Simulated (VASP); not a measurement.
# Th2N3: X-ray absorption with a core hole

Wanted: the near-edge structure of Th2N3. The cell has space group P-3m1. The start is a cell from a database of measured crystal structures.

Program: VASP 6.6.1. Level of theory: LDA; plane waves and PAW (N, Th, N), in the first sound run; inputs show where later runs differ. Results are calculated unless marked as measured.

## Step 1: The starting structure

Symmetry: P-3m1, No. 164, trigonal system. The conventional cell has a = 3.885 Å, b = 3.885 Å, c = 6.185 Å, α = 90.00°, β = 90.00°, γ = 120.00°. Nearest to N lie 4 Th at 2.34 to 2.52 Å. Th has 7 N at 2.34 to 2.70 Å nearest. Nearest to N lie 6 Th at 2.70 Å. Farther neighbours and most contacts between anions are not listed.

## Step 2: Supercell without a hole

The cell without a hole gives, with ICORELEVEL = 1, the Kohn-Sham core levels of the initial state. It is a supercell, which puts a hole 6.2 Å from its nearest image.

Contents of INCAR:

```
SYSTEM = Th2N3
PREC = Accurate
ENCUT = 400
EDIFF = 1E-05
NELM = 100
ISMEAR = 0
SIGMA = 0.05
LREAL = .FALSE.
ALGO = Normal
GGA = CA
NBANDS = 98
LASPH = .TRUE.
LWAVE = .FALSE.
LCHARG = .FALSE.
KPAR = 2
NCORE = 4
ICORELEVEL = 1
```

Contents of POSCAR:

```
Th2N3
1.0
    7.7710000000      0.0000000000      0.0000000000
   -3.8855000000      6.7298834128      0.0000000000
    0.0000000000      0.0000000000      6.1846000000
N Th N
1 8 11
Direct
    0.3333333334      0.1666666666      0.3502700000
    0.3333333334      0.1666666666      0.7583200000
    0.3333333333      0.6666666666      0.7583200000
    0.8333333334      0.1666666666      0.7583200000
    0.8333333334      0.6666666666      0.7583200000
    0.1666666666      0.3333333334      0.2416800000
    0.1666666666      0.8333333334      0.2416800000
    0.6666666667      0.3333333334      0.2416800000
    0.6666666666      0.8333333334      0.2416800000
    0.3333333333      0.6666666666      0.3502700000
    0.8333333334      0.1666666666      0.3502700000
    0.8333333334      0.6666666666      0.3502700000
    0.1666666666      0.3333333334      0.6497300000
    0.1666666666      0.8333333334      0.6497300000
    0.6666666667      0.3333333334      0.6497300000
    0.6666666666      0.8333333334      0.6497300000
    0.0000000000      0.0000000000      0.0000000000
    0.0000000000      0.5000000000      0.0000000000
    0.5000000000      0.0000000000      0.0000000000
    0.5000000000      0.5000000000      0.0000000000
```

Contents of KPOINTS:

```
Automatic mesh
0
Gamma
3 3 3
0 0 0
```

PAW data sets: N, Th and N (PBE family, release 64).

Command:

```bash
$ mpirun -np 8 vasp_std
```

What it wrote:

```text
[banner, memory and clock lines left out]
running    8 mpi-ranks, on    1 nodes
 distrk:  each k-point on    4 cores,    2 groups
 distr:  one band on    4 cores,    1 groups

 POSCAR found type information on POSCAR N ThN
 POSCAR found :  3 types and      20 ions
|                                                                             |
|               ----> ADVICE to this user running VASP <----                  |
|                                                                             |
|     You have a (more or less) 'large supercell' and for larger cells it     |
|     might be more efficient to use real-space projection operators.         |
|     Therefore, try LREAL= Auto in the INCAR file.                           |
|     Mind: For very accurate calculation, you might also keep the            |
|     reciprocal projection scheme (i.e. LREAL=.FALSE.).                      |
|                                                                             |

|                                                                             |
|               ----> ADVICE to this user running VASP <----                  |
|                                                                             |
|     You enforced a specific xc type in the INCAR file but a different       |
|     [... a line on the potential file left out ...]
|     I HOPE YOU KNOW WHAT YOU ARE DOING!                                     |
|                                                                             |

 LDA part: xc-table for (Slater(with rela. corr.)+CA(PZ))
 , standard interpolation
 POSCAR, INCAR and KPOINTS ok, starting setup
 FFT: planning ... GRIDC
 FFT: planning ... GRID_SOFT
 FFT: planning ... GRID
 WAVECAR not read
 entering main loop
       N       E                     dE             d eps       ncg     rms          rms(c)
DAV:   1     0.175478363929E+04    0.17548E+04   -0.56300E+04  1372   0.127E+03
DAV:   2     0.154669681333E+03   -0.16001E+04   -0.15559E+04  1708   0.392E+02
DAV:   3    -0.214821047281E+03   -0.36949E+03   -0.36382E+03  1936   0.164E+02
DAV:   4    -0.239312387886E+03   -0.24491E+02   -0.24049E+02  1960   0.514E+01
DAV:   5    -0.240891982822E+03   -0.15796E+01   -0.15747E+01  2328   0.107E+01    0.103E+02
DAV:   6    -0.204446857804E+03    0.36445E+02   -0.23992E+02  1660   0.414E+01    0.881E+01
DAV:   7    -0.205400398485E+03   -0.95354E+00   -0.42334E+01  2024   0.216E+01    0.700E+01
DAV:   8    -0.208878991878E+03   -0.34786E+01   -0.38404E+01  1832   0.148E+01    0.260E+01
DAV:   9    -0.204638635952E+03    0.42404E+01   -0.22274E+01  1840   0.121E+01    0.502E+00
DAV:  10    -0.204838831532E+03   -0.20020E+00   -0.28841E+00  1976   0.453E+00    0.409E+00
DAV:  11    -0.204840496093E+03   -0.16646E-02   -0.15884E-01  2160   0.100E+00    0.373E+00
DAV:  12    -0.204825812139E+03    0.14684E-01   -0.33115E-02  1984   0.506E-01    0.336E+00
DAV:  13    -0.204802700594E+03    0.23112E-01   -0.82679E-02  1992   0.744E-01    0.990E-01
DAV:  14    -0.204803002671E+03   -0.30208E-03   -0.11304E-02  2112   0.284E-01    0.821E-01
DAV:  15    -0.204802654989E+03    0.34768E-03   -0.22525E-03  2048   0.129E-01    0.789E-01
DAV:  16    -0.204801826901E+03    0.82809E-03   -0.67279E-04  1856   0.632E-02    0.723E-01
DAV:  17    -0.204800548566E+03    0.12783E-02   -0.12696E-03  1640   0.813E-02    0.553E-01
DAV:  18    -0.204798991400E+03    0.15572E-02   -0.32114E-03  1792   0.153E-01    0.232E-01
DAV:  19    -0.204798824845E+03    0.16655E-03   -0.47738E-04  1920   0.586E-02    0.179E-01
DAV:  20    -0.204798766330E+03    0.58515E-04   -0.66486E-05  1480   0.251E-02    0.137E-01
DAV:  21    -0.204798670225E+03    0.96105E-04   -0.24926E-04  1888   0.409E-02    0.713E-02
DAV:  22    -0.204798637070E+03    0.33156E-04   -0.21142E-04  1624   0.366E-02    0.182E-02
DAV:  23    -0.204798637909E+03   -0.83927E-06   -0.10238E-05   840   0.122E-02
   1 F= -.20479864E+03 E0= -.20478201E+03  d E =-.332584E-01
```

Wall time 61 s (8 MPI ranks of AMD EPYC 7R13 (Zen 3), shared host); peak memory 1.5 GiB; 7.5 min of CPU time.

The logs omit lines about the potential files and the build; timing stands in the text.

OUTCAR, selected parts (step 2):

```text
ion  position               nearest neighbor table
   1  0.333  0.167  0.350-   7 2.34   8 2.34   6 2.34   2 2.52
   2  0.333  0.167  0.758-  14 2.34  15 2.34  13 2.34   1 2.52  19 2.70  20 2.70  17 2.70   7 3.74
                             8 3.74   6 3.74
   3  0.333  0.667  0.758-  13 2.34  16 2.34  14 2.34  10 2.52  18 2.70  20 2.70  19 2.70   6 3.74
                             9 3.74   7 3.74
   4  0.833  0.167  0.758-  16 2.34  13 2.34  15 2.34  11 2.52  17 2.70  18 2.70  19 2.70   9 3.74
                             6 3.74   8 3.74
   5  0.833  0.667  0.758-  15 2.34  14 2.34  16 2.34  12 2.52  18 2.70  17 2.70  20 2.70   8 3.74
                             7 3.74   9 3.74
   6  0.167  0.333  0.242-  10 2.34  11 2.34   1 2.34  13 2.52  18 2.70  17 2.70  20 2.70   3 3.74
                             4 3.74   2 3.74
   7  0.167  0.833  0.242-   1 2.34  12 2.34  10 2.34  14 2.52  17 2.70  18 2.70  19 2.70   2 3.74
                             5 3.74   3 3.74
   8  0.667  0.333  0.242-  12 2.34   1 2.34  11 2.34  15 2.52  18 2.70  20 2.70  19 2.70   5 3.74
                             2 3.74   4 3.74
   9  0.667  0.833  0.242-  11 2.34  10 2.34  12 2.34  16 2.52  19 2.70  20 2.70  17 2.70   4 3.74
                             3 3.74   5 3.74
  10  0.333  0.667  0.350-   6 2.34   9 2.34   7 2.34   3 2.52
  11  0.833  0.167  0.350-   9 2.34   6 2.34   8 2.34   4 2.52
  12  0.833  0.667  0.350-   8 2.34   7 2.34   9 2.34   5 2.52
  13  0.167  0.333  0.650-   3 2.34   4 2.34   2 2.34   6 2.52
  14  0.167  0.833  0.650-   2 2.34   5 2.34   3 2.34   7 2.52
  15  0.667  0.333  0.650-   5 2.34   2 2.34   4 2.34   8 2.52
  16  0.667  0.833  0.650-   4 2.34   3 2.34   5 2.34   9 2.52
  17  0.000  0.000  0.000-   4 2.70   7 2.70   6 2.70   5 2.70   2 2.70   9 2.70
  18  0.000  0.500  0.000-   5 2.70   6 2.70   3 2.70   8 2.70   7 2.70   4 2.70
  19  0.500  0.000  0.000-   2 2.70   9 2.70   8 2.70   3 2.70   4 2.70   7 2.70
  20  0.500  0.500  0.000-   3 2.70   8 2.70   2 2.70   9 2.70   5 2.70   6 2.70

  LATTYP: Found a hexagonal cell.
 ALAT       =     7.7710000000
 C/A-ratio  =     0.7958563891

 Subroutine GETGRP returns: Found  6 space group operations
 (whereof  2 operations were pure point group operations)

The static configuration has the point symmetry C_1h.
 The point group associated with its full space group is C_3v.

 Found      7 irreducible k-points:

   k-points           NKPTS =      7   k-points in BZ     NKDIM =      7   number of bands    NBANDS=     98

   dimension x,y,z NGX =    54 NGY =   54 NGZ =   40
   dimension x,y,z NGXF=   108 NGYF=  108 NGZF=   80

   ENCUT  =  400.0 eV  29.40 Ry    5.42 a.u.  12.67 12.67 10.09*2*pi/ulx,y,z

   NELECT =     156.0000    total number of electrons

 k-points in reciprocal lattice and weights: Automatic mesh
   0.00000000  0.00000000  0.00000000       0.037
   0.33333333  0.00000000  0.00000000       0.222
   0.33333333  0.33333333  0.00000000       0.074
   0.00000000  0.00000000  0.33333333       0.074
   0.33333333  0.00000000  0.33333333       0.222
   0.00000000  0.33333333  0.33333333       0.222
   0.33333333  0.33333333  0.33333333       0.148

 the core state eigenenergies are
   1-  1s   -369.0597
   2-  1s-109980.0224  2s -20377.8118  2p -17039.4095  3s  -5096.3484  3p  -4164.9300
       3d  -3332.6581  4s  -1270.3277  4p   -965.9624  4d   -651.3030  4f   -314.4069
       5s   -267.8944  5p   -175.2177  5d    -75.6630
   3-  1s-109980.0224  2s -20377.8118  2p -17039.4095  3s  -5096.3484  3p  -4164.9300
       3d  -3332.6581  4s  -1270.3276  4p   -965.9623  4d   -651.3030  4f   -314.4069
       5s   -267.8943  5p   -175.2176  5d    -75.6630
   4-  1s-109980.0224  2s -20377.8118  2p -17039.4095  3s  -5096.3484  3p  -4164.9300
       3d  -3332.6581  4s  -1270.3276  4p   -965.9623  4d   -651.3030  4f   -314.4069
       5s   -267.8943  5p   -175.2176  5d    -75.6630
   5-  1s-109980.0224  2s -20377.8118  2p -17039.4095  3s  -5096.3484  3p  -4164.9300
       3d  -3332.6581  4s  -1270.3276  4p   -965.9623  4d   -651.3030  4f   -314.4069
       5s   -267.8943  5p   -175.2176  5d    -75.6630
   6-  1s-109980.0224  2s -20377.8118  2p -17039.4095  3s  -5096.3484  3p  -4164.9300
       3d  -3332.6581  4s  -1270.3277  4p   -965.9624  4d   -651.3030  4f   -314.4069
       5s   -267.8944  5p   -175.2176  5d    -75.6630
   7-  1s-109980.0224  2s -20377.8118  2p -17039.4095  3s  -5096.3484  3p  -4164.9300
       3d  -3332.6581  4s  -1270.3277  4p   -965.9624  4d   -651.3030  4f   -314.4069
       5s   -267.8944  5p   -175.2176  5d    -75.6630
   8-  1s-109980.0224  2s -20377.8118  2p -17039.4095  3s  -5096.3484  3p  -4164.9300
       3d  -3332.6581  4s  -1270.3277  4p   -965.9624  4d   -651.3030  4f   -314.4069
       5s   -267.8944  5p   -175.2176  5d    -75.6630
   9-  1s-109980.0224  2s -20377.8118  2p -17039.4094  3s  -5096.3484  3p  -4164.9300
       3d  -3332.6580  4s  -1270.3276  4p   -965.9623  4d   -651.3030  4f   -314.4069
       5s   -267.8943  5p   -175.2176  5d    -75.6630
  10-  1s   -369.0598
  11-  1s   -369.0598
  12-  1s   -369.0598
  13-  1s   -369.0599
  14-  1s   -369.0599
  15-  1s   -369.0599
  16-  1s   -369.0597
  17-  1s   -369.2658
  18-  1s   -369.2659
  19-  1s   -369.2658
  20-  1s   -369.2658

 E-fermi :   5.7331

 k-point     1 :       0.0000    0.0000    0.0000
  band No.  band energies     occupation
    ...
     76       5.3951      2.00000
     77       5.5832      1.99998
     78       5.5832      1.99998
     79       5.5832      1.99998
     80       5.6935      1.73812
     81       8.1014      0.00000
     82       8.1014      0.00000
     83       8.1014      0.00000
     84       8.5889      0.00000
     85       8.7849      0.00000
    ...

 k-point     2 :       0.3333    0.0000    0.0000
  band No.  band energies     occupation
    ...
     76       5.4542      2.00000
     77       5.5090      2.00000
     78       5.5260      2.00000
     79       5.7244      1.19468
     80       5.7244      1.19448
     81       8.3081      0.00000
     82       8.4126      0.00000
     83       8.4126      0.00000
     84       8.6400      0.00000
     85       8.9975      0.00000
    ...

 k-point     3 :       0.3333    0.3333    0.0000
  band No.  band energies     occupation
    ...
     75       5.1115      2.00000
     76       5.1116      2.00000
     77       5.6380      1.99290
     78       5.6380      1.99289
     79       5.6380      1.99289
     80       6.2052      0.00000
     81       8.4167      0.00000
     82       8.5017      0.00000
     83       8.5017      0.00000
     84       8.5017      0.00000
    ...

  Total      -15.6993893    -15.6993893    -23.4707283      0.0000000      0.0000000      0.0000000
  in kB      -77.7673454    -77.7673454   -116.2628813      0.0000000      0.0000000      0.0000000
  external PRESSURE =     -90.5991907 kB  Pullay stress =       0.0000000 kB

  energy-cutoff  :      400.00
  volume of cell :      323.44
      direct lattice vectors                 reciprocal lattice vectors
     7.771000000  0.000000000  0.000000000     0.128683567  0.074295492  0.000000000
    -3.885500000  6.729883413  0.000000000     0.000000000  0.148590984  0.000000000
     0.000000000  0.000000000  6.184600000     0.000000000  0.000000000  0.161691945

 POSITION                                       TOTAL-FORCE (eV/Angst)
 -----------------------------------------------------------------------------------
      1.94275      1.12165      2.16628         0.000000      0.000000      0.309254
      1.94275      1.12165      4.68991         0.000000      0.000000     -0.778322
     -0.00000      4.48659      4.68991        -0.000096     -0.000055     -0.778369
      5.82825      1.12165      4.68991         0.000000      0.000111     -0.778369
      3.88550      4.48659      4.68991         0.000096     -0.000055     -0.778369
     -0.00000      2.24329      1.49469         0.000045     -0.000026      0.778384
     -1.94275      5.60824      1.49469         0.000000      0.000052      0.778384
      3.88550      2.24329      1.49469        -0.000045     -0.000026      0.778384
      1.94275      5.60824      1.49469         0.000000      0.000000      0.778294
     -0.00000      4.48659      2.16628         0.000011      0.000006      0.309220
      5.82825      1.12165      2.16628         0.000000     -0.000012      0.309220
      3.88550      4.48659      2.16628        -0.000011      0.000006      0.309220
     -0.00000      2.24329      4.01832         0.000033     -0.000019     -0.309205
     -1.94275      5.60824      4.01832         0.000000      0.000038     -0.309205
      3.88550      2.24329      4.01832        -0.000033     -0.000019     -0.309205
      1.94275      5.60824      4.01832         0.000000      0.000000     -0.309271
      0.00000      0.00000      0.00000         0.000026      0.000015     -0.000014
     -1.94275      3.36494      0.00000         0.000000      0.000000     -0.000007
      3.88550      0.00000      0.00000        -0.000026      0.000015     -0.000014
      1.94275      3.36494      0.00000         0.000000     -0.000030     -0.000014
 -----------------------------------------------------------------------------------
    total drift:                                0.000009     -0.000005      0.000087

  FREE ENERGIE OF THE ION-ELECTRON SYSTEM (eV)
  ---------------------------------------------------
  free  energy   TOTEN  =      -204.7986379089 eV

  energy  without entropy=     -204.7653795106  energy(sigma->0) =     -204.78200871

[... 3 further parts left out ...]
```

The k-mesh is coarse for a metal. These are scalar-relativistic Kohn-Sham levels of the ground state, with no core hole, so they are not binding energies. The PAW data sets were made with PBE, a small mismatch for LDA.

Numbers from this step:

```yaml
free_energy_toten: -204.7986 eV
energy_at_zero_smearing: -204.7820 eV
fermi_energy: 5.733 eV
pressure: -9.060 GPa
```

The two shallowest core shells, for the first atom of each element alone. Core levels, by row:

```
atom  shell  level below the Fermi level (eV)
  N1     1s                             374.8
 Th2     5p                               181
 Th2     5d                              81.4
 N17     1s                               375
```

(Part 1 of 3 ends here.)

[Lines on the potential files, build, host, timing and source positions are cut from VASP's logs without a mark.]

[Logs are printed without paths, hosts, clocks, repeated set-up lines and the standing remarks that a program may print on its own settings, such as how far it seeks lower states.]

[Hosts, paths, dates, database ids (printed as entryN), source tags and the programs' standing remarks are cut or masked in the printed files.]
